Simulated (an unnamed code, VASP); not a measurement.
## Cross-check of TaRu between VASP and the unnamed code

Wanted: the spread between two codes on one cell, functional and k mesh.

Main program and level: unnamed code; plane waves, with VASP 6.6.1 beside it; single point at r2SCAN.

### 1. The starting structure

The structure is tetragonal, space group P4/mmm (No. 123). Conventional cell: a = 3.049 Å, b = 3.049 Å, c = 3.347 Å, α = 90.00°, β = 90.00°, γ = 90.00°. Nearest to Ta lie 8 Ru at 2.73 Å and 4 Ta at 3.05 Å. Ru has 8 Ta at 2.73 Å and 4 Ru at 3.05 Å nearest. Farther neighbours are not listed.

### 2. The unnamed code: single point, r2SCAN

The unnamed code runs on its default PAW (the set named soft_2) files.

A single point gives forces, pressure and levels at one fixed geometry, so differences don't come from the geometry; what else differs is listed under the comparison.

Input file input.yaml:

```yaml
crystal:
  lattice:
    - [0.0, 6.0984930392, 6.6945278312]
    - [6.0984930392, 0.0, 6.6945278312]
    - [6.0984930392, 6.0984930392, 0.0]
  atoms:
    - { symbol: Ta, position: [0.125, 0.125, 0.125] }
    - { symbol: Ta, position: [0.625, 0.125, 0.125] }
    - { symbol: Ta, position: [0.125, 0.625, 0.125] }
    - { symbol: Ta, position: [0.125, 0.125, 0.625] }
    - { symbol: Ta, position: [0.375, 0.375, 0.375] }
    - { symbol: Ta, position: [0.625, 0.625, 0.125] }
    - { symbol: Ta, position: [0.625, 0.125, 0.625] }
    - { symbol: Ta, position: [0.875, 0.375, 0.375] }
    - { symbol: Ta, position: [0.125, 0.625, 0.625] }
    - { symbol: Ta, position: [0.375, 0.875, 0.375] }
    - { symbol: Ta, position: [0.375, 0.375, 0.875] }
    - { symbol: Ta, position: [0.625, 0.625, 0.625] }
    - { symbol: Ta, position: [0.875, 0.875, 0.375] }
    - { symbol: Ta, position: [0.875, 0.375, 0.875] }
    - { symbol: Ta, position: [0.375, 0.875, 0.875] }
    - { symbol: Ta, position: [0.875, 0.875, 0.875] }
    - { symbol: Ru, position: [0.0, 0.0, 0.0] }
    - { symbol: Ru, position: [0.5, 0.0, 0.0] }
    - { symbol: Ru, position: [0.0, 0.5, 0.0] }
    - { symbol: Ru, position: [0.0, 0.0, 0.5] }
    - { symbol: Ru, position: [0.25, 0.25, 0.25] }
    - { symbol: Ru, position: [0.5, 0.5, 0.0] }
    - { symbol: Ru, position: [0.5, 0.0, 0.5] }
    - { symbol: Ru, position: [0.75, 0.25, 0.25] }
    - { symbol: Ru, position: [0.0, 0.5, 0.5] }
    - { symbol: Ru, position: [0.25, 0.75, 0.25] }
    - { symbol: Ru, position: [0.25, 0.25, 0.75] }
    - { symbol: Ru, position: [0.5, 0.5, 0.5] }
    - { symbol: Ru, position: [0.75, 0.75, 0.25] }
    - { symbol: Ru, position: [0.75, 0.25, 0.75] }
    - { symbol: Ru, position: [0.25, 0.75, 0.75] }
    - { symbol: Ru, position: [0.75, 0.75, 0.75] }
hamiltonian:
  xc: r2scan
  pseudopotentials: { kind: paw }
kpoints:
  mp_grid: { grid: [5, 5, 5] }
scf:
  occupations: { method: methfessel_paxton, width: 0.2 }
  n_extra_bands: 12
output:
  forces: true
  stress: true
  eigenvalues: true
  write_density: true
  write_potential: true
  elf: true
  volumetric_format: npy
```

Command:

```sh
> dft run input.yaml --threads 8 --pin off --max-ram 18432MiB --backend cpu --events-out ev --progress --plain --runs-dir out
```

Numbers of over 12 decimals in the logs are rounded to 6 here.

What it wrote:

```text
scf.n_extra_bands = 12 over 232 filled bands (N_el = 464.0): the run solves 244 bands
Engine: dft, aarch64-unknown-linux-gnu
Pseudopotentials: kind: paw
Pseudopotential: Ta, paw, valence charge 13, recommended cutoff 500 eV (meta_gga), Ta.paw
Pseudopotential: Ru, paw, valence charge 16, recommended cutoff 500 eV (meta_gga), Ru.paw
Functional definition: r2SCAN
  parameter k0 = 0.174
  parameter k1 = 0.065
  parameter a1 = 4.9479
  exchange = r2scan_x(k0 = k0, k1 = k1, a1 = a1)
  correlation = r2scan_c
Crystal: 32 atoms, lattice volume = 497.961 Å³
Basis set: ecut = 500 eV, 12681 PW (Γ), exchange–correlation on 288×288×256 points (64 copies of the dense FFT grid, shifted against one another)
Bands: 244, of which v1, the nominal top of the filled ones, is band 232 counted from 1 (231 counted from 0)
Symmetry: 256 space group operations
Space group: P4/mmm (ITA 123), of the structure as read, at distance tolerance 7.9e-5 Å
k-points: 18 of 125
Non-local potential: Ta, projectors of the file, l = 0: 3, l = 1: 2, l = 2: 2, l = 3: 1
Non-local potential: Ru, projectors of the file, l = 0: 3, l = 1: 2, l = 2: 2, l = 3: 1
PAW form: soft (Blöchl's): semilocal exchange-correlation on the pseudo side does not see the compensation charge
PAW frozen core: Ta, regenerated for the run's functional (the file was generated under x = pbe(κ = 0.804, μ = 0.219515), c = pbe(β = 0.066725))
PAW frozen core: Ru, regenerated for the run's functional (the file was generated under x = pbe(κ = 0.804, μ = 0.219515), c = pbe(β = 0.066725))
PAW one-centre angular grid: Ta, 590 points (default); XC on 160 Gauss nodes
PAW one-centre angular grid: Ru, 590 points (default); XC on 160 Gauss nodes
Initial density: superposition of atomic densities (neutral atoms: chi_scale 0, normalization atom), corrected by the library's trained network
Initial wavefunctions: pseudopotential atomic-orbital guess
Functional: x = r2scan, c = r2scan; τ floored in thin density (d = 2e-4 eV/Å³)
SCF iter   1: F=—  HF=-253371.252538 eV  |F-HF|=—  |Δ(HF+E_count)|=         —  Δρ=8.96e-3  dr2=1.54e-1  dr2_τ=5.36e-1  ethr=1.77e-3  ⟨swp⟩=4.4  Hψ=14950  notcnv=0
preconditioner: auto → Kerker (q_TF=auto, 2.696 Å⁻¹)  [metal: Δε(μ)=0.003 eV  Ē_g=4.059 eV  σ=0.200 eV  W_gap=0.01  n_scr=168 (ndim 8)  ℏωp=24.0 eV  f_vac=0.000  D(μ)=28.22/eV (n_scr^D=274)]
SCF iter   2: F=—  HF=-253371.598248 eV  |F-HF|=—  |Δ(HF+E_count)|=   3.46e-1  S|Δr|=    0.00e0  Δρ=5.61e-3  dr2=1.13e-1  dr2_τ=4.78e-3  ethr=3.32e-5  ⟨swp⟩=2.0  Hψ=9676  notcnv=0
SCF iter   3: F=—  HF=-253371.601313 eV  |F-HF|=—  |Δ(HF+E_count)|=   3.07e-3  S|Δr|=    0.00e0  Δρ=2.82e-3  dr2=2.26e-2  dr2_τ=6.97e-3  ethr=2.43e-5  ⟨swp⟩=2.0  Hψ=6127  notcnv=0
SCF iter   4: F=—  HF=-253371.604721 eV  |F-HF|=—  |Δ(HF+E_count)|=   3.41e-3  S|Δr|=    0.00e0  Δρ=5.16e-4  dr2=1.49e-3  dr2_τ=1.15e-4  ethr=4.86e-6  ⟨swp⟩=2.8  Hψ=9388  notcnv=0
SCF iter   5: F=—  HF=-253371.604589 eV  |F-HF|=—  |Δ(HF+E_count)|=   1.32e-4  S|Δr|=    0.00e0  Δρ=1.29e-4  dr2=1.31e-4  dr2_τ=8.26e-6  ethr=3.22e-7  ⟨swp⟩=2.0  Hψ=6163  notcnv=0
SCF iter   6: F=—  HF=-253371.604273 eV  |F-HF|=—  |Δ(HF+E_count)|=   3.16e-4  S|Δr|=    0.00e0  Δρ=1.93e-5  dr2=2.19e-6  dr2_τ=1.83e-7  ethr=2.83e-8  ⟨swp⟩=2.0  Hψ=6124  notcnv=0
SCF iter   7: F=—  HF=-253371.605565 eV  |F-HF|=—  |Δ(HF+E_count)|=   1.29e-3  S|Δr|=    0.00e0  Δρ=5.29e-6  dr2=2.23e-7  dr2_τ=1.02e-8  ethr=4.72e-10  ⟨swp⟩=2.0  Hψ=8728  notcnv=0
SCF iter   8: F=-253371.605563 eV  HF=-253371.605563 eV  |F-HF|=3.09e-9  |Δ(HF+E_count)|=   1.31e-6  S|Δr|=    0.00e0  Δρ=1.62e-6  dr2=1.03e-8  dr2_τ=7.48e-10  ethr=2.16e-11  ⟨swp⟩=8.6  Hψ=29081  notcnv=0
the search or the solves at the SCF's close seem to have found levels that the self-consistency loop had missed (the run counts 2). By its estimate they hold 2.42e-5 electrons. The energies and the density leave them out; if the run goes on with those levels, later outputs use occupations computed again with them
SCF 1 converged in 8 iterations: F = -253371.605563 eV  dr2 = 1.03e-8
  greatest PAW one-centre occupation: 0.998 electrons in one spin orbital (limit 2), on the Ta atom at site 15 (counted from 0), in its partial waves of l = 0
SCF converged after 8 iterations
Stability not checked: this state was not tested for a lower state beside it, because cold or Methfessel-Paxton smearing, or corrected tetrahedra, fill the levels in a way that the test cannot read (fill_not_monotonic; see scf.lower_state_search)
Free energy (F): -253371.605563 eV
Harris-Foulkes:  -253371.605563 eV  (|F-HF|=3.09e-9)
Internal energy: -253371.616241 eV  (E = F + TS)
E sigma→0 (E₀):  -253371.608233 eV
Entropy (-TS):   0.010678 eV (0.334 meV/atom)
Fermi energy:    21.833413 eV
--- Per-component energies (eV) ---
  E_band       = -3046.902360
  E_kinetic    = 14115.855264
  E_local      = -30373.498759  (includes V_loc(G=0)·N_el)
  E_nonlocal   = 5718.393747
  E_hartree    = 10218.276292
  E_xc         = -6230.466525
  E_vxc        = -7840.849504  (∫ρ·V_xc dr)
  E_paw        = -190431.813150  (= ΣΔE_a)
  E_vpaw       = -5584.597552  (= ΣTr[D̂ρ^β])
  E_aug_tail   = 0.002629  (compensation charges beyond the density's cutoff)
  E_vtau       = 481.235107  (kinetic-family band-sum trace: ∫τ·v_τ [+ j·A + Jᵃ·Aᵃ] dr)
  E_ewald      = -56371.289966
  E_core_change = -17.075774  (= ΣΔE_core)
  E_smearing   = 0.010678  (= −TS)
  E_closure    = 0.000000  (closes the sum)
  Σ components = -253371.605563   (vs F -253371.605563, Δ=0.00e0)
--- Forces (eV/Å), atoms counted from 1 ---
  atom   1  Ta     0.00000000    -0.00000000    -0.00000000
  atom   2  Ta     0.00000000    -0.00000000    -0.00000000
  atom   3  Ta     0.00000000    -0.00000000     0.00000000
  atom   4  Ta     0.00000000    -0.00000000    -0.00000000
  atom   5  Ta     0.00000000    -0.00000000    -0.00000000
  atom   6  Ta     0.00000000    -0.00000000     0.00000000
  atom   7  Ta     0.00000000    -0.00000000    -0.00000000
  atom   8  Ta     0.00000000    -0.00000000     0.00000000
  atom   9  Ta     0.00000000    -0.00000000     0.00000000
  atom  10  Ta     0.00000000    -0.00000000    -0.00000000
  atom  11  Ta     0.00000000    -0.00000000    -0.00000000
  atom  12  Ta     0.00000000    -0.00000000     0.00000000
  atom  13  Ta     0.00000000    -0.00000000    -0.00000000
  atom  14  Ta     0.00000000    -0.00000000     0.00000000
  atom  15  Ta     0.00000000    -0.00000000    -0.00000000
  atom  16  Ta     0.00000000    -0.00000000    -0.00000000
  atom  17  Ru     0.00000000    -0.00000000     0.00000000
  atom  18  Ru    -0.00000000    -0.00000000     0.00000000
  atom  19  Ru    -0.00000000     0.00000000    -0.00000000
  atom  20  Ru     0.00000000    -0.00000000     0.00000000
  atom  21  Ru     0.00000000     0.00000000     0.00000000
  atom  22  Ru    -0.00000000    -0.00000000    -0.00000000
  atom  23  Ru    -0.00000000    -0.00000000     0.00000000
  atom  24  Ru    -0.00000000     0.00000000     0.00000000
  atom  25  Ru    -0.00000000     0.00000000    -0.00000000
  atom  26  Ru    -0.00000000    -0.00000000     0.00000000
  atom  27  Ru    -0.00000000    -0.00000000    -0.00000000
  atom  28  Ru     0.00000000    -0.00000000    -0.00000000
  atom  29  Ru     0.00000000     0.00000000     0.00000000
  atom  30  Ru    -0.00000000    -0.00000000    -0.00000000
  atom  31  Ru    -0.00000000    -0.00000000    -0.00000000
  atom  32  Ru     0.00000000     0.00000000     0.00000000
  max |Σ_I F_I| component: 1.65e-23 eV/Å
--- Stress (GPa, compression-positive) ---
        1.777149      -0.000000       0.000000
        0.000000       1.777149      -0.000000
        0.000000       0.000000       4.217355
  P = ⅓ Tr σ = 2.5906 GPa (25.906 kbar)
--- Band table (eV; the first three rows and the last of 18) ---
  k-point 0: bands = [... 228 lower, 22.1255, 22.1910, 22.1910, 22.2867, 22.2867, 22.2931, 22.2931, 22.3849, ... 8 higher]
  k-point 1: bands = [... 228 lower, 21.5542, 21.8533, 22.0640, 22.0640, 22.1998, 22.2334, 22.3538, 22.4576, ... 8 higher]
  k-point 2: bands = [... 228 lower, 21.7752, 21.8490, 21.8490, 21.9541, 21.9541, 21.9636, 21.9764, 21.9764, ... 8 higher]
  k-point 17: bands = [... 228 lower, 21.3363, 21.4491, 21.6383, 21.6383, 21.6383, 21.6383, 21.8531, 21.8531, ... 8 higher]
```

The job ended after 1.7 min (8 threads of Arm Neoverse N1, shared host; peak memory 7.8 GiB; 14 min of CPU time).

The run ends at a pressure of 2.59 GPa.

### 3. VASP: single point, r2SCAN

The same cell, functional, mesh and smearing now go to VASP, with its own data sets and cutoff.

Lines of VASP's logs that name or quote its potential files are left out.

Input file INCAR:

```
SYSTEM = TaRu
PREC = Normal
ENCUT = 300
EDIFF = 1E-05
NELM = 120
ISMEAR = 1
SIGMA = 0.2
LREAL = Auto
ALGO = Normal
METAGGA = R2SCAN
LASPH = .TRUE.
LORBIT = 11
LWAVE = .FALSE.
LCHARG = .FALSE.
NCORE = 4
```

Input file POSCAR:

```
TaRu
1.0
    0.0000000000      6.0984930392      6.6945278312
    6.0984930392      0.0000000000      6.6945278312
    6.0984930392      6.0984930392      0.0000000000
Ta Ru
16 16
Direct
    0.1250000000      0.1250000000      0.1250000000
    0.6250000000      0.1250000000      0.1250000000
    0.1250000000      0.6250000000      0.1250000000
    0.1250000000      0.1250000000      0.6250000000
    0.3750000000      0.3750000000      0.3750000000
    0.6250000000      0.6250000000      0.1250000000
    0.6250000000      0.1250000000      0.6250000000
    0.8750000000      0.3750000000      0.3750000000
    0.1250000000      0.6250000000      0.6250000000
    0.3750000000      0.8750000000      0.3750000000
    0.3750000000      0.3750000000      0.8750000000
    0.6250000000      0.6250000000      0.6250000000
    0.8750000000      0.8750000000      0.3750000000
    0.8750000000      0.3750000000      0.8750000000
    0.3750000000      0.8750000000      0.8750000000
    0.8750000000      0.8750000000      0.8750000000
    0.0000000000      0.0000000000      0.0000000000
    0.5000000000      0.0000000000      0.0000000000
    0.0000000000      0.5000000000      0.0000000000
    0.0000000000      0.0000000000      0.5000000000
    0.2500000000      0.2500000000      0.2500000000
    0.5000000000      0.5000000000      0.0000000000
    0.5000000000      0.0000000000      0.5000000000
    0.7500000000      0.2500000000      0.2500000000
    0.0000000000      0.5000000000      0.5000000000
    0.2500000000      0.7500000000      0.2500000000
    0.2500000000      0.2500000000      0.7500000000
    0.5000000000      0.5000000000      0.5000000000
    0.7500000000      0.7500000000      0.2500000000
    0.7500000000      0.2500000000      0.7500000000
    0.2500000000      0.7500000000      0.7500000000
    0.7500000000      0.7500000000      0.7500000000
```

Input file KPOINTS:

```
Automatic mesh
0
Gamma
5 5 5
0 0 0
```

The projector-augmented-wave data sets are Ta and Ru (PBE family, release 64).

Command:

```sh
> mpirun -np 4 vasp_std
```

What it wrote:

```text
[banner, memory and clock lines left out]
running    4 mpi-ranks, on    1 nodes
[...]
|                                                                             |
|               ----> ADVICE to this user running VASP <----                  |
|                                                                             |
|     You enforced a specific xc type in the INCAR file but a different       |
|     [... a line on the potential file left out ...]
|     I HOPE YOU KNOW WHAT YOU ARE DOING!                                     |
|                                                                             |

 LDA part: xc-table for (None), standard interpolation
 POSCAR, INCAR and KPOINTS ok, starting setup
[...]
entering main loop
       N       E                     dE             d eps       ncg     rms          rms(c)
DAV:   1    -0.181051213363E+03   -0.18105E+03   -0.69134E+04  4568   0.102E+03
DAV:   2    -0.112647646944E+04   -0.94543E+03   -0.89684E+03  4736   0.246E+02
DAV:   3    -0.122129030281E+04   -0.94814E+02   -0.92019E+02  6960   0.604E+01
DAV:   4    -0.122600675276E+04   -0.47164E+01   -0.44803E+01  6344   0.137E+01
[...]
DAV:  13    -0.119629606307E+04    0.15986E-03   -0.41365E-04  6560   0.439E-02    0.158E-02
DAV:  14    -0.119629607333E+04   -0.10268E-04   -0.34995E-05  4480   0.152E-02    0.523E-03
DAV:  15    -0.119629607578E+04   -0.24436E-05   -0.27082E-06  3288   0.509E-03
   1 F= -.11962961E+04 E0= -.11962987E+04  d E =0.776903E-02
```

Parts of OUTCAR (step 3):

```text
  Total       -2.5026052     -2.5026052      4.6571206      0.0000000      0.0000000      0.0000000
  in kB       -8.0520769     -8.0520769     14.9841825      0.0000000      0.0000000      0.0000000
  external PRESSURE =      -0.3733237 kB  Pullay stress =       0.0000000 kB

 POSITION                                       TOTAL-FORCE (eV/Angst)
 -----------------------------------------------------------------------------------
      1.52462      1.52462      1.67363         0.000000      0.000000     -0.000000
      1.52462      4.57387      5.02090        -0.000000     -0.000000     -0.000000
      4.57387      1.52462      5.02090         0.000000     -0.000000     -0.000000
      4.57387      4.57387      1.67363        -0.000000     -0.000000     -0.000000
      4.57387      4.57387      5.02090         0.000000      0.000000      0.000000
      4.57387      4.57387      8.36816         0.000000      0.000000      0.000000
      4.57387      7.62312      5.02090        -0.000000      0.000000      0.000000
      4.57387      7.62312      8.36816         0.000000     -0.000000      0.000000
      7.62312      4.57387      5.02090         0.000000     -0.000000     -0.000000
      7.62312      4.57387      8.36816        -0.000000     -0.000000      0.000000
      7.62312      7.62312      5.02090         0.000000      0.000000     -0.000000
      7.62312      7.62312      8.36816        -0.000000      0.000000      0.000000
      7.62312      7.62312     11.71542         0.000000      0.000000     -0.000000
      7.62312     10.67236      8.36816         0.000000     -0.000000      0.000000
[...]
-----------------------------------------------------------------------------------
    total drift:                               -0.000000      0.000000      0.000000

  FREE ENERGIE OF THE ION-ELECTRON SYSTEM (eV)
  ---------------------------------------------------
  free  energy   TOTEN  =     -1196.2960757777 eV

  energy  without entropy=    -1196.3038448116  energy(sigma->0) =    -1196.29866546

[... 2 further parts left out ...]
[key lines of the parts left out:]
E-fermi :   9.5896
```

The PAW data sets were made with PBE, which is usual practice but a small mismatch for other functionals. The data set Ta keeps the semicore shell frozen, which is cheaper and a little less accurate.

### 4. Differences

Known differences besides the PAW data sets themselves: VASP keeps PBE cores, the unnamed code makes them for the functional; the data sets hold 464 valence electrons in the unnamed code (default PAW (the set named soft_2) files) and 208 in VASP; the cutoff is 500 eV in the unnamed code and 300 eV in VASP (PREC = Normal, projectors in real space). Total energies have different zeros and are not compared.

The two programs side by side:

```
      quantity  unnamed  VASP  difference
pressure (GPa)    2.59  -0.04       +2.63
```

The unnamed code's pressure holds a Pulay correction of 0.08 GPa; VASP's holds none.

### 5. What moves the difference

The difference is large enough to ask for its cause, so further runs change the set-up of one program at a time, as the table lists.

```
                               run  difference in pressure (GPa)
                          as above                           2.6
cores kept as stored, as VASP does                           2.4
```

The further unnamed-code run took 1.8 min on 8 threads of Arm Neoverse N1, shared host.

### 6. Outcome

| Item | Value |
| --- | --- |
| difference in pressure (single point, r2SCAN) | 2.6 GPa |

**Reading.** The difference in pressure is 2.6 GPa (single point, r2SCAN), beyond the 1 GPa picked in this series as the mark of a large difference. For single point, r2SCAN: no further run halves the difference in pressure; only the unnamed code's side was varied. 2 further runs on this material are not shown. Differences of this kind measure data sets and numerical settings, not the functional's error against experiment.

[Lines on the potential files, build, host, timing and source positions are cut from VASP's logs without a mark.]

[Logs are printed without paths, hosts, clocks, repeated set-up lines and the standing remarks that a program may print on its own settings, such as how far it seeks lower states.]

[Hosts, paths, dates, database ids (printed as entryN), source tags and the programs' standing remarks are cut or masked in the printed files.]
